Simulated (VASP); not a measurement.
# ScIn in VASP: notebook

Runs on ScIn. Level: PBE. Tasks: work function.

All numbers are computed with VASP 6.6.1; they aren't measurements. Logs are shortened: lines on timing, memory, paths and dates and some standing lists are left out, and cuts for length are marked.

## (1) The structure

The cell holds a slab with vacuum, 6 atoms: a = 3.195 Å, b = 3.195 Å, c = 25.949 Å, α = 90.00°, β = 90.00°, γ = 90.00°.

## (2) Work function, PBE (the (0 0 1) slab of ScIn, cut from the database cell, not relaxed)

INCAR reads:

```
SYSTEM = ScIn
  PREC = Accurate
  ENCUT = 520
  EDIFF = 1E-6
  ISMEAR = 0
  SIGMA = 0.05
  LREAL = .FALSE.
  LASPH = .TRUE.
  NELM = 60
  ALGO = Fast
  ISIF = 2
  LWAVE = .FALSE.
  LCHARG = .TRUE.
  LDIPOL = .TRUE.
  IDIPOL = 3
  DIPOL = 0.5 0.5 0.500
  GGA = PE
  LELF = .TRUE.
  LVHAR = .TRUE.
  LVACPOTAV = .TRUE.
```

KPOINTS reads:

```
regular mesh
0
G
  8 8 1
  0 0 0
```

POSCAR reads:

```
ScIn
1.0
    3.1949435800      0.0000000000      0.0000000000
    0.0000000000      3.1949435800      0.0000000000
    0.0000000000      0.0000000000     25.9493383500
In Sc
3 3
Direct
    0.5000000000      0.5000000000      0.2890247103
    0.5000000000      0.5000000000      0.4578049421
    0.5000000000      0.5000000000      0.6265851738
    0.0000000000      0.0000000000      0.3734148262
    0.0000000000      0.0000000000      0.5421950579
    0.0000000000      0.0000000000      0.7109752897
```

Potentials or basis: VASP PAW PBE potentials, release 64 (In_d, Sc_sv).

The run is started by

```sh
$ cat potpaw_PBE.64/In_d/POTCAR potpaw_PBE.64/Sc_sv/POTCAR > POTCAR
$ mpirun -np 1 vasp_std > vasp.out
```

OUTCAR:

```text
SYSTEM = ScIn
   PREC = Accurate
   ENCUT = 520
   EDIFF = 1E-6
   ISMEAR = 0
   LREAL = .FALSE.
   LASPH = .TRUE.
   NELM = 60
   ISIF = 2
   GGA = PE

 ion  position               nearest neighbor table
   1  0.500  0.500  0.289-   4 3.15   4 3.15   4 3.15   4 3.15
   2  0.500  0.500  0.458-   5 3.15   5 3.15   5 3.15   5 3.15   4 3.15   4 3.15   4 3.15   4 3.15

   3  0.500  0.500  0.627-   5 3.15   6 3.15   5 3.15   6 3.15   5 3.15   6 3.15   5 3.15   6 3.15

   4  0.000  0.000  0.373-   1 3.15   2 3.15   1 3.15   2 3.15   1 3.15   2 3.15   1 3.15   2 3.15

   5  0.000  0.000  0.542-   2 3.15   2 3.15   2 3.15   2 3.15   3 3.15   3 3.15   3 3.15   3 3.15

   6  0.000  0.000  0.711-   3 3.15   3 3.15   3 3.15   3 3.15

  LATTYP: Found a simple tetragonal cell.
 ALAT       =     3.1949435800
 C/A-ratio  =     8.1220020636

  Lattice vectors:

 A1 = (   3.1949435800,   0.0000000000,   0.0000000000)
 A2 = (   0.0000000000,   3.1949435800,   0.0000000000)
 A3 = (   0.0000000000,   0.0000000000,  25.9493383500)

Analysis of symmetry for initial positions (statically):
=====================================================================
 Subroutine PRICEL returns:
 Original cell was already a primitive cell.

 Routine SETGRP: Setting up the symmetry group for a
 simple tetragonal supercell.

 Subroutine GETGRP returns: Found  8 space group operations
 (whereof  8 operations were pure point group operations)
 out of a pool of 16 trial point group operations.

The static configuration has the point symmetry C_4v.

Analysis of symmetry for dynamics (positions and initial velocities):
=====================================================================
 Subroutine PRICEL returns:
 Original cell was already a primitive cell.

 Routine SETGRP: Setting up the symmetry group for a
 simple tetragonal supercell.

 Subroutine GETGRP returns: Found  8 space group operations
 (whereof  8 operations were pure point group operations)
 out of a pool of 16 trial point group operations.

The dynamic configuration has the point symmetry C_4v.

 Subroutine INISYM returns: Found  8 space group operations
 (whereof  8 operations are pure point group operations),
 and found     1 'primitive' translations

----------------------------------------------------------------------------------------

                                     Primitive cell

  volume of cell :     264.8821

  direct lattice vectors                    reciprocal lattice vectors
     3.194943580  0.000000000  0.000000000     0.312994573  0.000000000  0.000000000
     0.000000000  3.194943580  0.000000000     0.000000000  0.312994573  0.000000000
     0.000000000  0.000000000 25.949338350     0.000000000  0.000000000  0.038536628

  length of vectors
     3.194943580  3.194943580 25.949338350     0.312994573  0.312994573  0.038536628

  position of ions in fractional coordinates (direct lattice)
     0.500000000  0.500000000  0.289024710
     0.500000000  0.500000000  0.457804942
     0.500000000  0.500000000  0.626585174
     0.000000000  0.000000000  0.373414826
     0.000000000  0.000000000  0.542195058
     0.000000000  0.000000000  0.710975290

  ion indices of the primitive-cell ions
   primitive index   ion index
                 1           1
                 2           2
                 3           3
                 4           4
                 5           5
                 6           6

----------------------------------------------------------------------------------------

 KPOINTS: regular mesh

Automatic generation of k-mesh.
 Grid dimensions read from file:
 generate k-points for:    8    8    1

 Generating k-lattice:

  Cartesian coordinates                     Fractional coordinates (reciprocal lattice)
     0.039124322  0.000000000  0.000000000     0.125000000  0.000000000  0.000000000
     0.000000000  0.039124322  0.000000000     0.000000000  0.125000000  0.000000000
     0.000000000  0.000000000  0.038536628     0.000000000  0.000000000  1.000000000

  Length of vectors
     0.039124322  0.039124322  0.038536628

  Shift w.r.t. Gamma in fractional coordinates (k-lattice)
     0.000000000  0.000000000  0.000000000

 Subroutine IBZKPT returns following result:
 ===========================================

 Found     15 irreducible k-points:

 Following reciprocal coordinates:
            Coordinates               Weight
  0.000000  0.000000  0.000000      1.000000
  0.125000  0.000000  0.000000      4.000000
  0.250000  0.000000  0.000000      4.000000
  0.375000  0.000000  0.000000      4.000000
  0.500000  0.000000  0.000000      2.000000
  0.125000  0.125000  0.000000      4.000000
  0.250000  0.125000  0.000000      8.000000
  0.375000  0.125000  0.000000      8.000000
  0.500000  0.125000  0.000000      4.000000
  0.250000  0.250000  0.000000      4.000000
  0.375000  0.250000  0.000000      8.000000
  0.500000  0.250000  0.000000      4.000000
  0.375000  0.375000  0.000000      4.000000
  0.500000  0.375000  0.000000      4.000000
  0.500000  0.500000  0.000000      1.000000
   k-points           NKPTS =     15   k-points in BZ     NKDIM =     15   number of bands    NBANDS=     43
   number of dos      NEDOS =    301   number of ions     NIONS =      6
   total plane-waves  NPLWV = 112896
   dimension x,y,z NGX =    24 NGY =   24 NGZ =  196
   dimension x,y,z NGXF=    48 NGYF=   48 NGZF=  392
   ions per type =               3   3
   NGX,Y,Z   is equivalent  to a cutoff of  12.49, 12.49, 12.56 a.u.
   NGXF,Y,Z  is equivalent  to a cutoff of  24.98, 24.98, 25.11 a.u.
 SYSTEM =  ScIn
   PREC   = accura    normal or accurate (medium, high low for compatibility)
   ISTART =      0    job   : 0-new  1-cont  2-samecut
   ICHARG =      2    charge: 1-file 2-atom 10-const
   ISPIN  =      1    spin polarized calculation?
   LNONCOLLINEAR =      F non collinear calculations
   LSORBIT =      F    spin-orbit coupling
   LASPH  =      T    aspherical Exc in radial PAW
   ENCUT  =  520.0 eV  38.22 Ry    6.18 a.u.   5.94  5.94 48.25*2*pi/ulx,y,z
   NELM   =     60;   NELMIN=  2; NELMDL= -5     # of ELM steps
   EDIFF  = 0.1E-05   stopping-criterion for ELM
   LREAL  =      F    real-space projection
   EDIFFG = 0.1E-04   stopping-criterion for IOM
   NSW    =      0    number of steps for IOM
   IBRION =     -1    ionic relax: 0-MD 1-quasi-New 2-CG
   NFREE  =      0    steps in history (QN), initial steepest desc. (CG)
   ISIF   =      2    stress and relaxation
   ISYM   =      2    0-nonsym 1-usesym 2-fastsym
   POTIM  = 0.5000    time-step for ionic-motion
   TEBEG  =    0.0;   TEEND  =   0.0 temperature during run
   PSTRESS=    0.0 pullay stress
   NELECT =      72.0000    total number of electrons
   NUPDOWN=      -1.0000    fix difference up-down
   EMIN   =  10.00;   EMAX   =-10.00  energy-range for DOS
   EFERMI =   0.00;   METHOD = LEGACY
   ISMEAR =     0;   SIGMA  =   0.05  broadening in eV -4-tet -1-fermi 0-gaus
   EFERMI_NEDOS =   21; number of points for ismear=-14 and -15
   IALGO  =     68    algorithm
   IMIX   =      4    mixing-type and parameters
     AMIX     =   0.40;   BMIX     =  1.00
     AMIX_MAG =   1.60;   BMIX_MAG =  1.00
  volume/ion in A,a.u.               =      44.15       297.92
  Fermi-wavevector in a.u.,A,eV,Ry     =   1.060477  2.004012 15.301281  1.124612
  Thomas-Fermi vector in A             =   2.195860
   LORBIT       =      0    0 simple, 1 ext, 2 COOP (PROOUT), +10 PAW based schemes
   GGA     = PE    functional components
   LHFCALC =     F    Hartree Fock is set to
   AEXX    =    0.0000 exact exchange contribution
   IVDW    =     0    specifies the selected vdW correction
   LEPSILON=     F    determine dielectric tensor
   LRPA    =     F    only Hartree local field effects (RPA)
 non-spin polarized calculation
 RMM-DIIS sequential band-by-band and
 Gauss-broadening in eV      SIGMA  =   0.05
  energy-cutoff  :      520.00
  volume of cell :      264.88
 maximum number of plane-waves:      7216
 NGX is ok and might be reduce to    24
   NGX = 11   NGY = 11   NGZ = 97

 dipolmoment           0.000000      0.000000      0.003502 electrons x Angstroem

 number of electron      72.0000027 magnetization

 dipolmoment           0.000000      0.000000     -0.025075 electrons x Angstroem

 Free energy of the ion-electron system (eV)
  ---------------------------------------------------
  ext. energy  EPLUGINS =         0.00000000
  ---------------------------------------------------
  free energy    TOTEN  =       -27.18461880 eV

  energy without entropy =      -27.17407341  energy(sigma->0) =      -27.17934610

 E-fermi :   1.5552     XC(G=0):  -6.1545

 val. band max:        1.5464303862   @ k =   0.1250   0.0000   0.0000
 cond. band min:       1.5799935709   @ k =   0.1250   0.0000   0.0000
 fundamental gap:      0.0335631847
 Fermi energy:         1.5552193914

 k-point     1 :       0.0000    0.0000    0.0000
  band No.  band energies     occupation
      1     -48.4703      2.00000
      2     -48.1814      2.00000
      3     -48.1601      2.00000
      4     -27.2096      2.00000
      5     -26.9128      2.00000
      6     -26.9128      2.00000
[... 35 lines left out ...]
     42       3.4404      0.00000
     43       3.7219      0.00000

 k-point     2 :       0.1250    0.0000    0.0000
  band No.  band energies     occupation
      1     -48.4666      2.00000
      2     -48.1775      2.00000
      3     -48.1563      2.00000
      4     -27.2054      2.00000
      5     -26.9506      2.00000
      6     -26.9096      2.00000
[... 35 lines left out ...]
     42       3.5229      0.00000
     43       3.6551      0.00000

 k-point     3 :       0.2500    0.0000    0.0000
  band No.  band energies     occupation
      1     -48.4577      2.00000
      2     -48.1683      2.00000
      3     -48.1470      2.00000
      4     -27.1953      2.00000
      5     -27.0410      2.00000
      6     -26.9018      2.00000
[... 505 lines left out ...]
      6     -27.0990      2.00000
[... 35 lines left out ...]
     42       3.1724      0.00000
     43       3.4407      0.00000

 k-point    15 :       0.5000    0.5000    0.0000
  band No.  band energies     occupation
      1     -48.4203      2.00000
      2     -48.1298      2.00000
      3     -48.1085      2.00000
      4     -27.1543      2.00000
      5     -27.1341      2.00000
      6     -27.1341      2.00000
[... 35 lines left out ...]
     42       2.9561      0.00000
     43       3.6190      0.00000

------------------------ aborting loop because EDIFF is reached ----------------------------------------

  FORCE on cell =-STRESS in cart. coord.  units (eV):
  Direction    XX          YY          ZZ          XY          YZ          ZX
  --------------------------------------------------------------------------------------
  -------------------------------------------------------------------------------------
  Total       -0.0237040     -0.0237040     -0.8247794      0.0000000      0.0000000      0.0000000
  in kB       -0.1433767     -0.1433767     -4.9887955      0.0000000      0.0000000      0.0000000
  external PRESSURE =      -1.7585163 kB  Pullay stress =       0.0000000 kB

 VOLUME and BASIS-vectors are now :
 -----------------------------------------------------------------------------
  energy-cutoff  :      520.00
  volume of cell :      264.88
      direct lattice vectors                 reciprocal lattice vectors
     3.194943580  0.000000000  0.000000000     0.312994573  0.000000000  0.000000000
     0.000000000  3.194943580  0.000000000     0.000000000  0.312994573  0.000000000
     0.000000000  0.000000000 25.949338350     0.000000000  0.000000000  0.038536628

 POSITION                                       TOTAL-FORCE (eV/Angst)
 -----------------------------------------------------------------------------------
      1.59747      1.59747      7.50000         0.000000      0.000000      0.086036
      1.59747      1.59747     11.87974        -0.000000      0.000000      0.009016
      1.59747      1.59747     16.25947         0.000000      0.000000      0.098054
      0.00000      0.00000      9.68987         0.000000      0.000000     -0.076039
      0.00000      0.00000     14.06960         0.000000      0.000000      0.049071
      0.00000      0.00000     18.44934         0.000000     -0.000000     -0.166138
 -----------------------------------------------------------------------------------
    total drift:                                0.000000     -0.000000      0.001203

  FREE ENERGIE OF THE ION-ELECTRON SYSTEM (eV)
  ---------------------------------------------------
  free  energy   TOTEN  =       -27.1846187971 eV

  energy  without entropy=      -27.1740734072  energy(sigma->0) =      -27.17934610

 vacuum level on the upper side and lower side of the slab         5.338         5.784
```

It took 22 min on 1 thread of AMD EPYC 7R43 (Zen 3), shared host; peak memory 0.38 GiB.

What came out:

```yaml
Free_energy: -27.1846 eV
Largest_force: 0.166 eV/Å
Band_gap_on_the_k_mesh: none (metal or under the smearing width)
Work_function_of_the_upper_face: 3.78 eV
Work_function_of_the_lower_face: 4.23 eV
```

Forces on the atoms (eV/Å):
```
In   0.000  0.000  0.086
In   0.000  0.000  0.009
In   0.000  0.000  0.098
Sc   0.000  0.000 -0.076
Sc   0.000  0.000  0.049
Sc   0.000  0.000 -0.166
```

Levels at points of the mesh, in eV from the Fermi level:
```tsv
k point	band 32	band 33	band 34	band 35	band 36	band 37	band 38	band 39	band 40	band 41
(0.00, 0.00, 0.00)	-3.07	-1.67	-0.15	-0.11	-0.09	-0.07	0.29	0.79	1.18	1.88
(0.50, 0.00, 0.00)	-3.22	-2.46	-1.30	-1.10	-0.41	0.03	0.20	0.21	0.34	1.75
(0.50, 0.50, 0.00)	-1.74	-1.32	-1.32	-0.61	-0.61	-0.32	0.90	0.94	1.02	1.02
```

## (3) Work function, PBE

INCAR reads:

```
PREC     = Accurate       # precision mode
ENCUT    = 520            # plane-wave cutoff, eV
EDIFF    = 1E-7           # SCF threshold, eV
ISMEAR   = -1             # smearing method
SIGMA    = 0.05           # smearing width, eV
LREAL    = False          # projectors in reciprocal space
LASPH    = True           # aspherical terms in the spheres
NELM     = 80             # most SCF steps
ALGO     = Normal         # electronic algorithm
ISIF     = 2              # what is computed and relaxed
LWAVE    = False          # write WAVECAR
LCHARG   = False          # write CHGCAR
LDIPOL   = True         
IDIPOL   = 3            
DIPOL    = 0.5 0.5 0.500
GGA      = PE             # functional
EFIELD   = -0.3         
LVHAR    = True         
LVACPOTAV= True
```

KPOINTS reads:

```
regular mesh
0
Gamma
  8 8 1
```

POSCAR is that of step 2.

Potentials or basis: VASP PAW PBE potentials, release 64 (In_d, Sc_sv).

The run is started by

```sh
$ cat potpaw_PBE.64/In_d/POTCAR potpaw_PBE.64/Sc_sv/POTCAR > POTCAR
$ mpirun -np 1 vasp_std > vasp.out
```

OUTCAR:

```text
PREC = Accurate
   ENCUT = 520
   EDIFF = 1E-7
   ISMEAR = -1
   LREAL = False
   LASPH = True
   NELM = 80
   ISIF = 2
   GGA = PE

 ion  position               nearest neighbor table
   1  0.500  0.500  0.289-   4 3.15   4 3.15   4 3.15   4 3.15
   2  0.500  0.500  0.458-   5 3.15   5 3.15   5 3.15   5 3.15   4 3.15   4 3.15   4 3.15   4 3.15

   3  0.500  0.500  0.627-   5 3.15   6 3.15   5 3.15   6 3.15   5 3.15   6 3.15   5 3.15   6 3.15

   4  0.000  0.000  0.373-   1 3.15   2 3.15   1 3.15   2 3.15   1 3.15   2 3.15   1 3.15   2 3.15

[... 893 lines left out ...]
  Total       -0.0565024     -0.0565024     -0.7643028      0.0000000      0.0000000      0.0000000
  in kB       -0.3417626     -0.3417626     -4.6229940      0.0000000      0.0000000      0.0000000
  external PRESSURE =      -1.7688398 kB  Pullay stress =       0.0000000 kB

 VOLUME and BASIS-vectors are now :
 -----------------------------------------------------------------------------
  energy-cutoff  :      520.00
  volume of cell :      264.88
      direct lattice vectors                 reciprocal lattice vectors
     3.194943580  0.000000000  0.000000000     0.312994573  0.000000000  0.000000000
     0.000000000  3.194943580  0.000000000     0.000000000  0.312994573  0.000000000
     0.000000000  0.000000000 25.949338350     0.000000000  0.000000000  0.038536628

 POSITION                                       TOTAL-FORCE (eV/Angst)
 -----------------------------------------------------------------------------------
      1.59747      1.59747      7.50000        -0.000000      0.000000      0.071655
      1.59747      1.59747     11.87974         0.000000      0.000000     -0.001471
      1.59747      1.59747     16.25947        -0.000000      0.000000      0.095161
      0.00000      0.00000      9.68987         0.000000      0.000000     -0.068379
      0.00000      0.00000     14.06960         0.000000      0.000000      0.058343
      0.00000      0.00000     18.44934         0.000000      0.000000     -0.155309
 -----------------------------------------------------------------------------------
    total drift:                                0.000000     -0.000000     -0.000311

  FREE ENERGIE OF THE ION-ELECTRON SYSTEM (eV)
  ---------------------------------------------------
  free  energy   TOTEN  =       -27.2584636458 eV

  energy  without entropy=      -27.1953999814  energy(sigma->0) =      -27.22693181
```

Run time: 10 min. Hardware: 1 thread of Intel Xeon Platinum 8259CL at 2.50GHz (Skylake/Cascade Lake), shared host; peak memory 0.4 GiB.

What came out:

```
Free energy            : -27.2585 eV
Largest force          : 0.155 eV/Å
Band gap on the k mesh : none (metal or under the smearing width)
```

Forces on the atoms (eV/Å):
```
In   0.000  0.000  0.072
In   0.000  0.000 -0.001
In   0.000  0.000  0.095
Sc   0.000  0.000 -0.068
Sc   0.000  0.000  0.058
Sc   0.000  0.000 -0.155
```

Levels at points of the mesh, in eV from the Fermi level:
| k point | band 32 | band 33 | band 34 | band 35 | band 36 | band 37 | band 38 | band 39 | band 40 | band 41 |
| --- | --- | --- | --- | --- | --- | --- | --- | --- | --- | --- |
| (0.00, 0.00, 0.00) | -3.09 | -1.70 | -0.18 | -0.13 | -0.10 | -0.08 | 0.31 | 0.76 | 1.16 | 1.86 |
| (0.50, 0.00, 0.00) | -3.24 | -2.48 | -1.32 | -1.12 | -0.42 | 0.01 | 0.18 | 0.20 | 0.29 | 1.75 |
| (0.50, 0.50, 0.00) | -1.76 | -1.34 | -1.34 | -0.63 | -0.63 | -0.35 | 0.88 | 0.91 | 1.00 | 1.00 |

(Continued in part 2 of 3.)
